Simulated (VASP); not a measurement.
# TiSb2 (I4/mcm) in VASP: single point with PBEsol

Aim: the single point of TiSb2 with PBEsol.

Everything below comes from runs of VASP 6.6.1. Logs are shortened: lines on timing, memory, paths and dates and some standing lists are left out, and cuts for length are marked.

## 1. The cell of the first run

Symmetry: I4/mcm, No. 140, tetragonal system. Conventional cell: a = 6.635 Å, b = 6.635 Å, c = 5.714 Å, α = 90.00°, β = 90.00°, γ = 90.00°. Ti (site symmetry 422) has 2 Ti at 2.86 Å and 8 Sb at 2.89 Å within 3.8 Å. Sb (site symmetry m2m) has 11 Sb at 2.87 to 3.56 Å and 4 Ti at 2.89 Å within 3.8 Å.

## 2. Single point, PBEsol

The input, POSCAR:

```
TiSb2
1.0
   -3.3175711963      3.3175711963      2.8569004999
    3.3175711963     -3.3175711963      2.8569004999
    3.3175711963      3.3175711963     -2.8569004999
Ti Sb
2 4
Direct
    0.2500000000      0.2500000000      0.0000000000
    0.7500000000      0.7500000000      0.0000000000
    0.6530229855      0.1530229855      0.8060459711
    0.1530229855      0.3469770145      0.5000000000
    0.3469770145      0.8469770145      0.1939540289
    0.8469770145      0.6530229855      0.5000000000
```

The input, INCAR.step1:

```
SYSTEM = TiSb2
  PREC = Accurate
  ENCUT = 520
  EDIFF = 1E-6
  ISMEAR = 0
  SIGMA = 0.1
  LREAL = .FALSE.
  LASPH = .TRUE.
  NELM = 60
  ALGO = Normal
  ISIF = 2
  LWAVE = .FALSE.
  LCHARG = .TRUE.
  LMAXMIX = 4
  GGA = PS
  NBANDS = 31
```

The input, KPOINTS.step1:

```
regular mesh
0
G
  8 8 8
  0 0 0
```

The input, INCAR.step2:

```
SYSTEM = TiSb2
  PREC = Accurate
  ENCUT = 520
  EDIFF = 1E-6
  ISMEAR = -5
  SIGMA = 0.1
  LREAL = .FALSE.
  LASPH = .TRUE.
  NELM = 60
  ALGO = Normal
  ISIF = 2
  LWAVE = .FALSE.
  LCHARG = .FALSE.
  LMAXMIX = 4
  GGA = PS
  LORBIT = 11
  NBANDS = 31
  NEDOS = 1001
  ICHARG = 11
```

The input, KPOINTS.step2:

```
regular mesh
0
G
  12 12 12
  0 0 0
```

Potentials or basis: VASP PAW PBE potentials, release 64 (Ti_sv, Sb).

Started as:

```bash
$ cat potpaw_PBE.64/Ti_sv/POTCAR potpaw_PBE.64/Sb/POTCAR > POTCAR
$ cp INCAR.step1 INCAR
$ cp KPOINTS.step1 KPOINTS
$ mpirun -np 1 vasp_std > vasp.out
$ cp INCAR.step2 INCAR
$ cp KPOINTS.step2 KPOINTS
$ mpirun -np 1 vasp_std > vasp.out
```

OUTCAR:

```text
SYSTEM = TiSb2
   PREC = Accurate
   ENCUT = 520
   EDIFF = 1E-6
   ISMEAR = -5
   LREAL = .FALSE.
   LASPH = .TRUE.
   NELM = 60
   ISIF = 2
   GGA = PS
   LORBIT = 11
   ICHARG = 11

 ion  position               nearest neighbor table
   1  0.250  0.250  0.000-   2 2.86   2 2.86   5 2.89   3 2.89   3 2.89   5 2.89   4 2.89   4 2.89
                             6 2.89   6 2.89
   2  0.750  0.750  0.000-   1 2.86   1 2.86   5 2.89   3 2.89   3 2.89   5 2.89   6 2.89   6 2.89
                             4 2.89   4 2.89
   3  0.653  0.153  0.806-   5 2.87   2 2.89   1 2.89   2 2.89   1 2.89   5 3.39   5 3.39   4 3.51
                             6 3.51   6 3.51   4 3.51   4 3.56   6 3.56   6 3.56   4 3.56
   4  0.153  0.347  0.500-   6 2.87   1 2.89   1 2.89   2 2.89   2 2.89   6 3.39   6 3.39   3 3.51
                             5 3.51   3 3.51   5 3.51   3 3.56   5 3.56   5 3.56   3 3.56
   5  0.347  0.847  0.194-   3 2.87   1 2.89   2 2.89   1 2.89   2 2.89   3 3.39   3 3.39   6 3.51
                             4 3.51   6 3.51   4 3.51   6 3.56   4 3.56   6 3.56   4 3.56
   6  0.847  0.653  0.500-   4 2.87   2 2.89   2 2.89   1 2.89   1 2.89   4 3.39   4 3.39   3 3.51
                             5 3.51   3 3.51   5 3.51   3 3.56   5 3.56   3 3.56   5 3.56

  LATTYP: Found a body centered tetragonal cell.
 ALAT       =     6.6351423926
 C/A-ratio  =     0.8611421823

  Lattice vectors:

 A1 = (  -3.3175711963,   3.3175711963,   2.8569004999)
 A2 = (   3.3175711963,  -3.3175711963,   2.8569004999)
 A3 = (   3.3175711963,   3.3175711963,  -2.8569004999)

Analysis of symmetry for initial positions (statically):
=====================================================================
 Subroutine PRICEL returns:
 Original cell was already a primitive cell.

 Routine SETGRP: Setting up the symmetry group for a
 body centered tetragonal supercell.

 Subroutine GETGRP returns: Found 16 space group operations
 (whereof  8 operations were pure point group operations)
 out of a pool of 16 trial point group operations.

The static configuration has the point symmetry C_4h.
 The point group associated with its full space group is D_4h.

Analysis of symmetry for dynamics (positions and initial velocities):
=====================================================================
 Subroutine PRICEL returns:
 Original cell was already a primitive cell.

 Routine SETGRP: Setting up the symmetry group for a
 body centered tetragonal supercell.

 Subroutine GETGRP returns: Found 16 space group operations
 (whereof  8 operations were pure point group operations)
 out of a pool of 16 trial point group operations.

The dynamic configuration has the point symmetry C_4h.
 The point group associated with its full space group is D_4h.

 Subroutine INISYM returns: Found 16 space group operations
 (whereof  8 operations are pure point group operations),
 and found     1 'primitive' translations

----------------------------------------------------------------------------------------

                                     Primitive cell

  volume of cell :     125.7754

  direct lattice vectors                    reciprocal lattice vectors
    -3.317571196  3.317571196  2.856900500     0.000000000  0.150712666  0.175014846
     3.317571196 -3.317571196  2.856900500     0.150712666  0.000000000  0.175014846
     3.317571196  3.317571196 -2.856900500     0.150712666  0.150712666  0.000000000

  length of vectors
     5.493126410  5.493126410  5.493126410     0.230964291  0.230964291  0.213139896

  position of ions in fractional coordinates (direct lattice)
     0.250000000  0.250000000  0.000000000
     0.750000000  0.750000000  0.000000000
     0.653022986  0.153022986  0.806045971
     0.153022986  0.346977014  0.500000000
     0.346977014  0.846977014  0.193954029
     0.846977014  0.653022986  0.500000000

  ion indices of the primitive-cell ions
   primitive index   ion index
                 1           1
                 2           2
                 3           3
                 4           4
                 5           5
                 6           6

----------------------------------------------------------------------------------------

 KPOINTS: regular mesh

Automatic generation of k-mesh.
 Grid dimensions read from file:
 generate k-points for:   12   12   12

 Generating k-lattice:

  Cartesian coordinates                     Fractional coordinates (reciprocal lattice)
     0.000000000  0.012559389  0.014584570     0.083333333  0.000000000 -0.000000000
     0.012559389  0.000000000  0.014584570     0.000000000  0.083333333 -0.000000000
     0.012559389  0.012559389  0.000000000     0.000000000  0.000000000  0.083333333

  Length of vectors
     0.019247024  0.019247024  0.017761658

  Shift w.r.t. Gamma in fractional coordinates (k-lattice)
     0.000000000  0.000000000  0.000000000

 TETIRR: Found   4117 inequivalent tetrahedra from    10368

 Subroutine IBZKPT returns following result:
 ===========================================

 Found    163 irreducible k-points:

 Following reciprocal coordinates:
            Coordinates               Weight
  0.000000  0.000000  0.000000      1.000000
  0.083333 -0.000000  0.000000      8.000000
  0.166667 -0.000000  0.000000      8.000000
  0.250000 -0.000000  0.000000      8.000000
  0.333333 -0.000000  0.000000      8.000000
  0.416667 -0.000000  0.000000      8.000000
[... 16 lines left out ...]
  0.500000  0.166667  0.000000     16.000000
 -0.416667  0.166667 -0.000000     16.000000
 [... further k-points ...]
   k-points           NKPTS =    163   k-points in BZ     NKDIM =    163   number of bands    NBANDS=     31
   number of dos      NEDOS =   1001   number of ions     NIONS =      6
   total plane-waves  NPLWV =  74088
   dimension x,y,z NGX =    42 NGY =   42 NGZ =   42
   dimension x,y,z NGXF=    84 NGYF=   84 NGZF=   84
   ions per type =               2   4
   NGX,Y,Z   is equivalent  to a cutoff of  12.71, 12.71, 12.71 a.u.
   NGXF,Y,Z  is equivalent  to a cutoff of  25.42, 25.42, 25.42 a.u.
 SYSTEM =  TiSb2
   PREC   = accura    normal or accurate (medium, high low for compatibility)
   ISTART =      0    job   : 0-new  1-cont  2-samecut
   ICHARG =     11    charge: 1-file 2-atom 10-const
   ISPIN  =      1    spin polarized calculation?
   LNONCOLLINEAR =      F non collinear calculations
   LSORBIT =      F    spin-orbit coupling
   LASPH  =      T    aspherical Exc in radial PAW
   ENCUT  =  520.0 eV  38.22 Ry    6.18 a.u.  10.21 10.21 10.21*2*pi/ulx,y,z
   NELM   =     60;   NELMIN=  2; NELMDL=  0     # of ELM steps
   EDIFF  = 0.1E-05   stopping-criterion for ELM
   LREAL  =      F    real-space projection
[... 7 lines left out ...]
   TEBEG  =    0.0;   TEEND  =   0.0 temperature during run
   PSTRESS=    0.0 pullay stress
   NELECT =      44.0000    total number of electrons
   NUPDOWN=      -1.0000    fix difference up-down
   EMIN   =  10.00;   EMAX   =-10.00  energy-range for DOS
   EFERMI =   0.00;   METHOD = LEGACY
   ISMEAR =    -5;   SIGMA  =   0.10  broadening in eV -4-tet -1-fermi 0-gaus
   EFERMI_NEDOS =   21; number of points for ismear=-14 and -15
   IALGO  =     38    algorithm
   IMIX   =      4    mixing-type and parameters
     AMIX     =   0.40;   BMIX     =  1.00
     AMIX_MAG =   1.60;   BMIX_MAG =  1.00
  volume/ion in A,a.u.               =      20.96       141.46
  Fermi-wavevector in a.u.,A,eV,Ry     =   1.153525  2.179847 18.104198  1.330621
  Thomas-Fermi vector in A             =   2.290169
   LORBIT       =     11    0 simple, 1 ext, 2 COOP (PROOUT), +10 PAW based schemes
   GGA     = PS    functional components
   LHFCALC =     F    Hartree Fock is set to
   AEXX    =    0.0000 exact exchange contribution
   IVDW    =     0    specifies the selected vdW correction
   LEPSILON=     F    determine dielectric tensor
   LRPA    =     F    only Hartree local field effects (RPA)
 non-spin polarized calculation
 Fermi weights with tetrahedron method with Bloechl corrections
  energy-cutoff  :      520.00
  volume of cell :      125.78
 maximum number of plane-waves:      3442
 NGX is ok and might be reduce to    42

 number of electron      44.0000005 magnetization

 Free energy of the ion-electron system (eV)
  ---------------------------------------------------
  ext. energy  EPLUGINS =         0.00000000
  ---------------------------------------------------
  free energy    TOTEN  =       -37.73689091 eV

  energy without entropy =      -37.73689091  energy(sigma->0) =      -37.73689091

 E-fermi :   9.9501     XC(G=0): -11.1909

 val. band max:        9.9827200781   @ k =  -0.2500  -0.3333   0.2500
 cond. band min:       9.9137715104   @ k =   0.3333   0.3333   0.0000
 fundamental gap:     -0.0689485678
 Fermi energy:         9.9500853435

 k-point     1 :       0.0000    0.0000    0.0000
  band No.  band energies     occupation
      1     -46.7969      2.00000
      2     -46.7449      2.00000
      3     -23.3265      2.00000
      4     -23.2312      2.00000
      5     -23.2312      2.00000
      6     -23.1800      2.00000
[... 23 lines left out ...]
     30      12.4378      0.00000
     31      13.5547      0.00000

 k-point     2 :       0.0833   -0.0000    0.0000
  band No.  band energies     occupation
      1     -46.7961      2.00000
      2     -46.7458      2.00000
      3     -23.3193      2.00000
      4     -23.2303      2.00000
      5     -23.2303      2.00000
      6     -23.1809      2.00000
[... 740 lines left out ...]
 k-point    24 :      -0.4167    0.1667   -0.0000
  band No.  band energies     occupation
      1     -46.7893      2.00000
      2     -46.7526      2.00000
      3     -23.2652      2.00000
      4     -23.2263      2.00000
      5     -23.2238      2.00000
      6     -23.1880      2.00000
[... 23 lines left out ...]
     30      12.5300      0.00000
     31      12.9141      0.00000

 [... further k-points ...]

------------------------ aborting loop because EDIFF is reached ----------------------------------------

  FORCE on cell =-STRESS in cart. coord.  units (eV):
  Direction    XX          YY          ZZ          XY          YZ          ZX
  --------------------------------------------------------------------------------------
  -------------------------------------------------------------------------------------
  Total        0.1428529      0.1428529      0.0088767      0.0000000      0.0000000     -0.0000000
  in kB        1.8197176      1.8197176      0.1130743      0.0000000      0.0000000     -0.0000000
  external PRESSURE =       1.2508365 kB  Pullay stress =       0.0000000 kB

 VOLUME and BASIS-vectors are now :
 -----------------------------------------------------------------------------
  energy-cutoff  :      520.00
  volume of cell :      125.78
      direct lattice vectors                 reciprocal lattice vectors
    -3.317571196  3.317571196  2.856900500     0.000000000  0.150712666  0.175014846
     3.317571196 -3.317571196  2.856900500     0.150712666  0.000000000  0.175014846
     3.317571196  3.317571196 -2.856900500     0.150712666  0.150712666  0.000000000

 POSITION                                       TOTAL-FORCE (eV/Angst)
 -----------------------------------------------------------------------------------
      0.00000      0.00000      1.42845        -0.000000      0.000000      0.000000
      0.00000      0.00000      4.28535         0.000000      0.000000      0.000000
      1.01533      4.33290     -0.00000        -0.001138     -0.001138      0.000000
      2.30224      1.01533      0.00000         0.001138     -0.001138      0.000000
      2.30224     -1.01533      2.85690         0.001138      0.001138     -0.000000
      1.01533      2.30224      2.85690        -0.001138      0.001138     -0.000000
 -----------------------------------------------------------------------------------
    total drift:                               -0.000000      0.000000     -0.000000

  FREE ENERGIE OF THE ION-ELECTRON SYSTEM (eV)
  ---------------------------------------------------
  free  energy   TOTEN  =       -37.7368909076 eV

  energy  without entropy=      -37.7368909076  energy(sigma->0) =      -37.73689091

 total charge

# of ion       s       p       d       tot
------------------------------------------
    1        2.162   6.107   2.024  10.292
    2        2.162   6.107   2.024  10.292
    3        1.155   1.259   0.049   2.463
    4        1.155   1.259   0.049   2.463
    5        1.155   1.259   0.049   2.463
    6        1.155   1.259   0.049   2.463
--------------------------------------------------
tot          8.943  17.251   4.245  30.438
```

Run time: 7.3 min. Hardware: 1 thread of Intel Xeon 6975P-C (Granite Rapids), shared host; peak memory 0.62 GiB.

What came out:

```yaml
Valence_electrons_inside_the_program's_atomic_spheres: Ti 10.29; Sb 2.46
```

Levels at points of the mesh, in eV from the Fermi level:
```csv
k point,band 18,band 19,band 20,band 21,band 22,band 23,band 24,band 25,band 26,band 27
"(0.00, 0.00, 0.00)",-3.13,-3.13,-2.49,-1.74,-0.94,0.35,0.79,1.44,1.44,1.83
"(0.50, 0.00, 0.00)",-2.02,-1.28,-1.28,-0.61,-0.61,0.48,0.48,0.97,0.97,1.86
"(0.50, 0.50, 0.00)",-2.73,-2.51,-1.96,-0.78,-0.69,0.30,0.67,1.08,1.85,2.01
"(0.50, 0.50, 0.50)",-2.11,-0.68,-0.60,-0.55,0.57,0.57,0.63,0.76,1.97,1.97
```

Caveat: the PAW data sets were made with another functional, which shifts forces and pressure a little; spin-orbit coupling is left out, which moves the levels of the heavy elements; tetrahedron occupations give inexact forces and stress in metals.
